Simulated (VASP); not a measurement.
# BiAu (C2/m) in VASP: single point with PBEsol

Aim: the single point of BiAu with PBEsol.

Program: VASP 6.6.1. These are calculated values, not measurements. Logs are shortened: lines on timing, memory, paths and dates and some standing lists are left out, and cuts for length are marked.

## Step 1: The crystal as given

Symmetry: C2/m, No. 12, monoclinic system. The conventional cell has a = 4.343 Å, b = 4.335 Å, c = 5.593 Å, α = 90.00°, β = 91.64°, γ = 90.00°. Bi (site symmetry 2/m) is surrounded by 2 Au at 2.80 Å and 4 Bi at 3.07 Å. Au (site symmetry 2/m) has 2 Bi at 2.80 Å and 4 Au at 3.07 Å as nearest neighbours.

The cell comes from a database or a generator and needn't be the stable form of this composition.

## Step 2: Single point, PBEsol

INCAR reads:

```
PREC = Accurate
ENCUT = 520
EDIFF = 1E-6
ISMEAR = 0
SIGMA = 0.15
LREAL = F
LASPH = T
NELM = 100
ALGO = Fast
ISIF = 2
LWAVE = F
LCHARG = F
GGA = PS
NBANDS = 20
```

KPOINTS reads:

```
regular mesh
0
Gamma
  12 12 6
```

POSCAR reads:

```
BiAu
1.0
    2.1712818375     -2.1673933589      0.0003030553
    2.1712818375      2.1673933589      0.0003030553
   -0.1610321454      0.0000000000      5.5906418508
Bi Au
1 1
Direct
    0.0000000000      0.0000000000      0.5000000000
    0.0000000000      0.0000000000      0.0000000000
```

Potentials or basis: VASP PAW PBE potentials, release 64 (Bi_d, Au).

Launch:

```bash
cat potpaw_PBE.64/Bi_d/POTCAR potpaw_PBE.64/Au/POTCAR > POTCAR
mpirun -np 1 vasp_std > vasp.out
```

OUTCAR:

```text
PREC = Accurate
   ENCUT = 520
   EDIFF = 1E-6
   ISMEAR = 0
   LREAL = F
   LASPH = T
   NELM = 100
   ISIF = 2
   GGA = PS

 ion  position               nearest neighbor table
   1  0.000  0.000  0.500-   2 2.80   2 2.80
   2  0.000  0.000  0.000-   1 2.80   1 2.80

  LATTYP: Found a base centered monoclinic cell.
 ALAT       =     4.3425637173
 B/A-ratio  =     0.9982091225
 C/A-ratio  =     1.2879397768
 COS(beta)  =    -0.0286524162

  Lattice vectors:

 A1 = (   2.1712818375,  -2.1673933589,   0.0003030553)
 A2 = (   2.1712818375,   2.1673933589,   0.0003030553)
 A3 = (  -0.1610321454,   0.0000000000,   5.5906418508)

Analysis of symmetry for initial positions (statically):
=====================================================================
 Subroutine PRICEL returns:
 Original cell was already a primitive cell.

 Routine SETGRP: Setting up the symmetry group for a
 base centered monoclinic supercell.

 Subroutine GETGRP returns: Found  4 space group operations
 (whereof  4 operations were pure point group operations)
 out of a pool of  4 trial point group operations.

The static configuration has the point symmetry C_2h.

Analysis of symmetry for dynamics (positions and initial velocities):
=====================================================================
 Subroutine PRICEL returns:
 Original cell was already a primitive cell.

 Routine SETGRP: Setting up the symmetry group for a
 base centered monoclinic supercell.

 Subroutine GETGRP returns: Found  4 space group operations
 (whereof  4 operations were pure point group operations)
 out of a pool of  4 trial point group operations.

The dynamic configuration has the point symmetry C_2h.

 Subroutine INISYM returns: Found  4 space group operations
 (whereof  4 operations are pure point group operations),
 and found     1 'primitive' translations

----------------------------------------------------------------------------------------

                                     Primitive cell

  volume of cell :      52.6196

  direct lattice vectors                    reciprocal lattice vectors
     2.171281838 -2.167393359  0.000303055     0.230277793 -0.230691858  0.006632893
     2.171281838  2.167393359  0.000303055     0.230277793  0.230691858  0.006632893
    -0.161032145  0.000000000  5.590641851    -0.000024966  0.000000000  0.178869619

  length of vectors
     3.067907900  3.067907900  5.592960545     0.326022377  0.326022377  0.178869621

  position of ions in fractional coordinates (direct lattice)
     0.000000000  0.000000000  0.500000000
     0.000000000  0.000000000  0.000000000

  ion indices of the primitive-cell ions
   primitive index   ion index
                 1           1
                 2           2

----------------------------------------------------------------------------------------

 KPOINTS: regular mesh

Automatic generation of k-mesh.
 Grid dimensions read from file:
 generate k-points for:   12   12    6

 Generating k-lattice:

  Cartesian coordinates                     Fractional coordinates (reciprocal lattice)
     0.019189816 -0.019224321  0.000552741     0.083333333 -0.000000000  0.000000000
     0.019189816  0.019224321  0.000552741    -0.000000000  0.083333333  0.000000000
    -0.000004161  0.000000000  0.029811603     0.000000000  0.000000000  0.166666667

  Length of vectors
     0.027168531  0.027168531  0.029811604

  Shift w.r.t. Gamma in fractional coordinates (k-lattice)
     0.000000000  0.000000000  0.000000000

 Subroutine IBZKPT returns following result:
 ===========================================

 Found    242 irreducible k-points:

 Following reciprocal coordinates:
            Coordinates               Weight
  0.000000  0.000000  0.000000      1.000000
  0.083333  0.000000 -0.000000      4.000000
  0.166667  0.000000  0.000000      4.000000
  0.250000 -0.000000  0.000000      4.000000
  0.333333  0.000000  0.000000      4.000000
  0.416667  0.000000 -0.000000      4.000000
[... 16 lines left out ...]
  0.500000  0.166667  0.000000      4.000000
 -0.416667  0.166667  0.000000      4.000000
 [... further k-points ...]
   k-points           NKPTS =    242   k-points in BZ     NKDIM =    242   number of bands    NBANDS=     20
   number of dos      NEDOS =    301   number of ions     NIONS =      2
   total plane-waves  NPLWV =  24192
   dimension x,y,z NGX =    24 NGY =   24 NGZ =   42
   dimension x,y,z NGXF=    48 NGYF=   48 NGZF=   84
   ions per type =               1   1
   NGX,Y,Z   is equivalent  to a cutoff of  13.01, 13.01, 12.48 a.u.
   NGXF,Y,Z  is equivalent  to a cutoff of  26.01, 26.01, 24.97 a.u.
 SYSTEM =  unknown system
   PREC   = accura    normal or accurate (medium, high low for compatibility)
   ISTART =      0    job   : 0-new  1-cont  2-samecut
   ICHARG =      2    charge: 1-file 2-atom 10-const
   ISPIN  =      1    spin polarized calculation?
   LNONCOLLINEAR =      F non collinear calculations
   LSORBIT =      F    spin-orbit coupling
   LASPH  =      T    aspherical Exc in radial PAW
   ENCUT  =  520.0 eV  38.22 Ry    6.18 a.u.   5.70  5.70 10.40*2*pi/ulx,y,z
   NELM   =    100;   NELMIN=  2; NELMDL= -5     # of ELM steps
   EDIFF  = 0.1E-05   stopping-criterion for ELM
   LREAL  =      F    real-space projection
   EDIFFG = 0.1E-04   stopping-criterion for IOM
   NSW    =      0    number of steps for IOM
   IBRION =     -1    ionic relax: 0-MD 1-quasi-New 2-CG
   NFREE  =      0    steps in history (QN), initial steepest desc. (CG)
   ISIF   =      2    stress and relaxation
   ISYM   =      2    0-nonsym 1-usesym 2-fastsym
   POTIM  = 0.5000    time-step for ionic-motion
   TEBEG  =    0.0;   TEEND  =   0.0 temperature during run
   PSTRESS=    0.0 pullay stress
   NELECT =      26.0000    total number of electrons
   NUPDOWN=      -1.0000    fix difference up-down
   EMIN   =  10.00;   EMAX   =-10.00  energy-range for DOS
   EFERMI =   0.00;   METHOD = LEGACY
   ISMEAR =     0;   SIGMA  =   0.15  broadening in eV -4-tet -1-fermi 0-gaus
   EFERMI_NEDOS =   21; number of points for ismear=-14 and -15
   IALGO  =     68    algorithm
   IMIX   =      4    mixing-type and parameters
     AMIX     =   0.40;   BMIX     =  1.00
     AMIX_MAG =   1.60;   BMIX_MAG =  1.00
  volume/ion in A,a.u.               =      26.31       177.55
  Fermi-wavevector in a.u.,A,eV,Ry     =   1.294246  2.445770 22.790748  1.675073
  Thomas-Fermi vector in A             =   2.425841
   LORBIT       =      0    0 simple, 1 ext, 2 COOP (PROOUT), +10 PAW based schemes
   GGA     = PS    functional components
   LHFCALC =     F    Hartree Fock is set to
   AEXX    =    0.0000 exact exchange contribution
   IVDW    =     0    specifies the selected vdW correction
   LEPSILON=     F    determine dielectric tensor
   LRPA    =     F    only Hartree local field effects (RPA)
 non-spin polarized calculation
 RMM-DIIS sequential band-by-band and
 Gauss-broadening in eV      SIGMA  =   0.15
  energy-cutoff  :      520.00
  volume of cell :       52.62
 maximum number of plane-waves:      1432
   NGX = 11   NGY = 11   NGZ = 21

 number of electron      26.0000004 magnetization

 Free energy of the ion-electron system (eV)
  ---------------------------------------------------
  ext. energy  EPLUGINS =         0.00000000
  ---------------------------------------------------
  free energy    TOTEN  =        -7.67684637 eV

  energy without entropy =       -7.66615382  energy(sigma->0) =       -7.67150010

 E-fermi :   6.7674     XC(G=0): -10.7448

 val. band max:        6.7569970135   @ k =  -0.1667   0.2500   0.3333
 cond. band min:       6.7703485962   @ k =  -0.3333  -0.4167   0.3333
 fundamental gap:      0.0133515827
 Fermi energy:         6.7674093246

 k-point     1 :       0.0000    0.0000    0.0000
  band No.  band energies     occupation
      1     -16.2950      2.00000
      2     -16.0601      2.00000
      3     -15.7786      2.00000
      4     -15.7785      2.00000
      5     -15.7379      2.00000
      6      -6.5521      2.00000
[... 12 lines left out ...]
     19      18.6758      0.00000
     20      19.1316      0.00000

 k-point     2 :       0.0833    0.0000   -0.0000
  band No.  band energies     occupation
      1     -16.2733      2.00000
      2     -16.0489      2.00000
      3     -15.7903      2.00000
      4     -15.7776      2.00000
      5     -15.7477      2.00000
      6      -6.4487      2.00000
[... 12 lines left out ...]
     19      18.1799      0.00000
     20      18.8437      0.00000

 k-point     3 :       0.1667    0.0000    0.0000
  band No.  band energies     occupation
      1     -16.2234      2.00000
      2     -16.0089      2.00000
      3     -15.8223      2.00000
      4     -15.7761      2.00000
      5     -15.7734      2.00000
      6      -6.1415      2.00000
[... 12 lines left out ...]
     19      17.9086      0.00000
     20      19.3361      0.00000

 k-point     4 :       0.2500   -0.0000    0.0000
  band No.  band energies     occupation
      1     -16.1786      2.00000
      2     -15.9308      2.00000
      3     -15.8656      2.00000
      4     -15.8110      2.00000
      5     -15.7713      2.00000
      6      -5.6459      2.00000
[... 12 lines left out ...]
     19      18.5124      0.00000
     20      19.8225      0.00000

 k-point     5 :       0.3333    0.0000    0.0000
  band No.  band energies     occupation
      1     -16.1524      2.00000
      2     -15.9085      2.00000
      3     -15.8471      2.00000
      4     -15.8340      2.00000
      5     -15.7677      2.00000
      6      -5.0140      2.00000
[... 12 lines left out ...]
     19      19.3050      0.00000
     20      20.4020      0.00000

 k-point     6 :       0.4167    0.0000   -0.0000
  band No.  band energies     occupation
      1     -16.1393      2.00000
      2     -15.9397      2.00000
      3     -15.8733      2.00000
      4     -15.7651      2.00000
      5     -15.7570      2.00000
      6      -4.3957      2.00000
[... 12 lines left out ...]
     19      20.0254      0.00000
     20      20.6515      0.00000

 k-point     7 :       0.5000   -0.0000    0.0000
  band No.  band energies     occupation
      1     -16.1353      2.00000
      2     -15.9510      2.00000
      3     -15.8829      2.00000
      4     -15.7641      2.00000
      5     -15.7281      2.00000
      6      -4.1103      2.00000
[... 12 lines left out ...]
     19      20.2923      0.00000
     20      20.3338      0.00000
[... 277 lines left out ...]
 k-point    20 :       0.2500    0.1667    0.0000
  band No.  band energies     occupation
      1     -16.0580      2.00000
      2     -15.9259      2.00000
      3     -15.8614      2.00000
      4     -15.8532      2.00000
      5     -15.8140      2.00000
      6      -5.2419      2.00000
[... 12 lines left out ...]
     19      17.9967      0.00000
     20      18.4369      0.00000

 k-point    21 :       0.3333    0.1667    0.0000
  band No.  band energies     occupation
      1     -16.0319      2.00000
      2     -15.9037      2.00000
      3     -15.8934      2.00000
      4     -15.8261      2.00000
      5     -15.8100      2.00000
      6      -4.6146      2.00000
[... 12 lines left out ...]
     19      18.1906      0.00000
     20      18.8912      0.00000

 k-point    22 :       0.4167    0.1667    0.0000
  band No.  band energies     occupation
      1     -16.0218      2.00000
      2     -15.9344      2.00000
      3     -15.9216      2.00000
      4     -15.8070      2.00000
      5     -15.7449      2.00000
      6      -4.0013      2.00000
[... 12 lines left out ...]
     19      18.8994      0.00000
     20      19.8351      0.00000

 k-point    23 :       0.5000    0.1667    0.0000
  band No.  band energies     occupation
      1     -16.0189      2.00000
      2     -15.9456      2.00000
      3     -15.9319      2.00000
      4     -15.8059      2.00000
      5     -15.7144      2.00000
      6      -3.7176      2.00000
[... 12 lines left out ...]
     19      19.3439      0.00000
     20      20.4733      0.00000

 k-point    24 :      -0.4167    0.1667    0.0000
  band No.  band energies     occupation
      1     -16.0219      2.00000
      2     -15.9345      2.00000
      3     -15.9214      2.00000
      4     -15.8070      2.00000
      5     -15.7450      2.00000
      6      -3.9987      2.00000
[... 12 lines left out ...]
     19      18.7838      0.00000
     20      19.9109      0.00000

 [... further k-points ...]

------------------------ aborting loop because EDIFF is reached ----------------------------------------

  FORCE on cell =-STRESS in cart. coord.  units (eV):
  Direction    XX          YY          ZZ          XY          YZ          ZX
  --------------------------------------------------------------------------------------
  -------------------------------------------------------------------------------------
  Total       -0.0016601      0.0026806      0.0694851      0.0000000      0.0000000      0.0002115
  in kB       -0.0505467      0.0816190      2.1157036      0.0000000      0.0000000      0.0064387
  external PRESSURE =       0.7155920 kB  Pullay stress =       0.0000000 kB

 VOLUME and BASIS-vectors are now :
 -----------------------------------------------------------------------------
  energy-cutoff  :      520.00
  volume of cell :       52.62
      direct lattice vectors                 reciprocal lattice vectors
     2.171281838 -2.167393359  0.000303055     0.230277793 -0.230691858  0.006632893
     2.171281838  2.167393359  0.000303055     0.230277793  0.230691858  0.006632893
    -0.161032145  0.000000000  5.590641851    -0.000024966  0.000000000  0.178869619

 POSITION                                       TOTAL-FORCE (eV/Angst)
 -----------------------------------------------------------------------------------
     -0.08052      0.00000      2.79532         0.000000     -0.000000      0.000000
      0.00000      0.00000      0.00000        -0.000000      0.000000      0.000000
 -----------------------------------------------------------------------------------
    total drift:                                0.000000     -0.000000      0.000000

  FREE ENERGIE OF THE ION-ELECTRON SYSTEM (eV)
  ---------------------------------------------------
  free  energy   TOTEN  =        -7.6768463728 eV

  energy  without entropy=       -7.6661538212  energy(sigma->0) =       -7.67150010
```

Wall time 2.4 min (1 thread of Intel Xeon Platinum 8488C (Sapphire Rapids), shared host); peak memory 0.36 GiB.

What came out:

* Free energy: -7.6768 eV
* Pressure: 0.1 GPa
* Band gap on the k mesh: none (metal or under the smearing width)

Caveat: the PAW data sets were made with another functional, which shifts forces and pressure a little; spin-orbit coupling is left out, which moves the levels of the heavy elements.
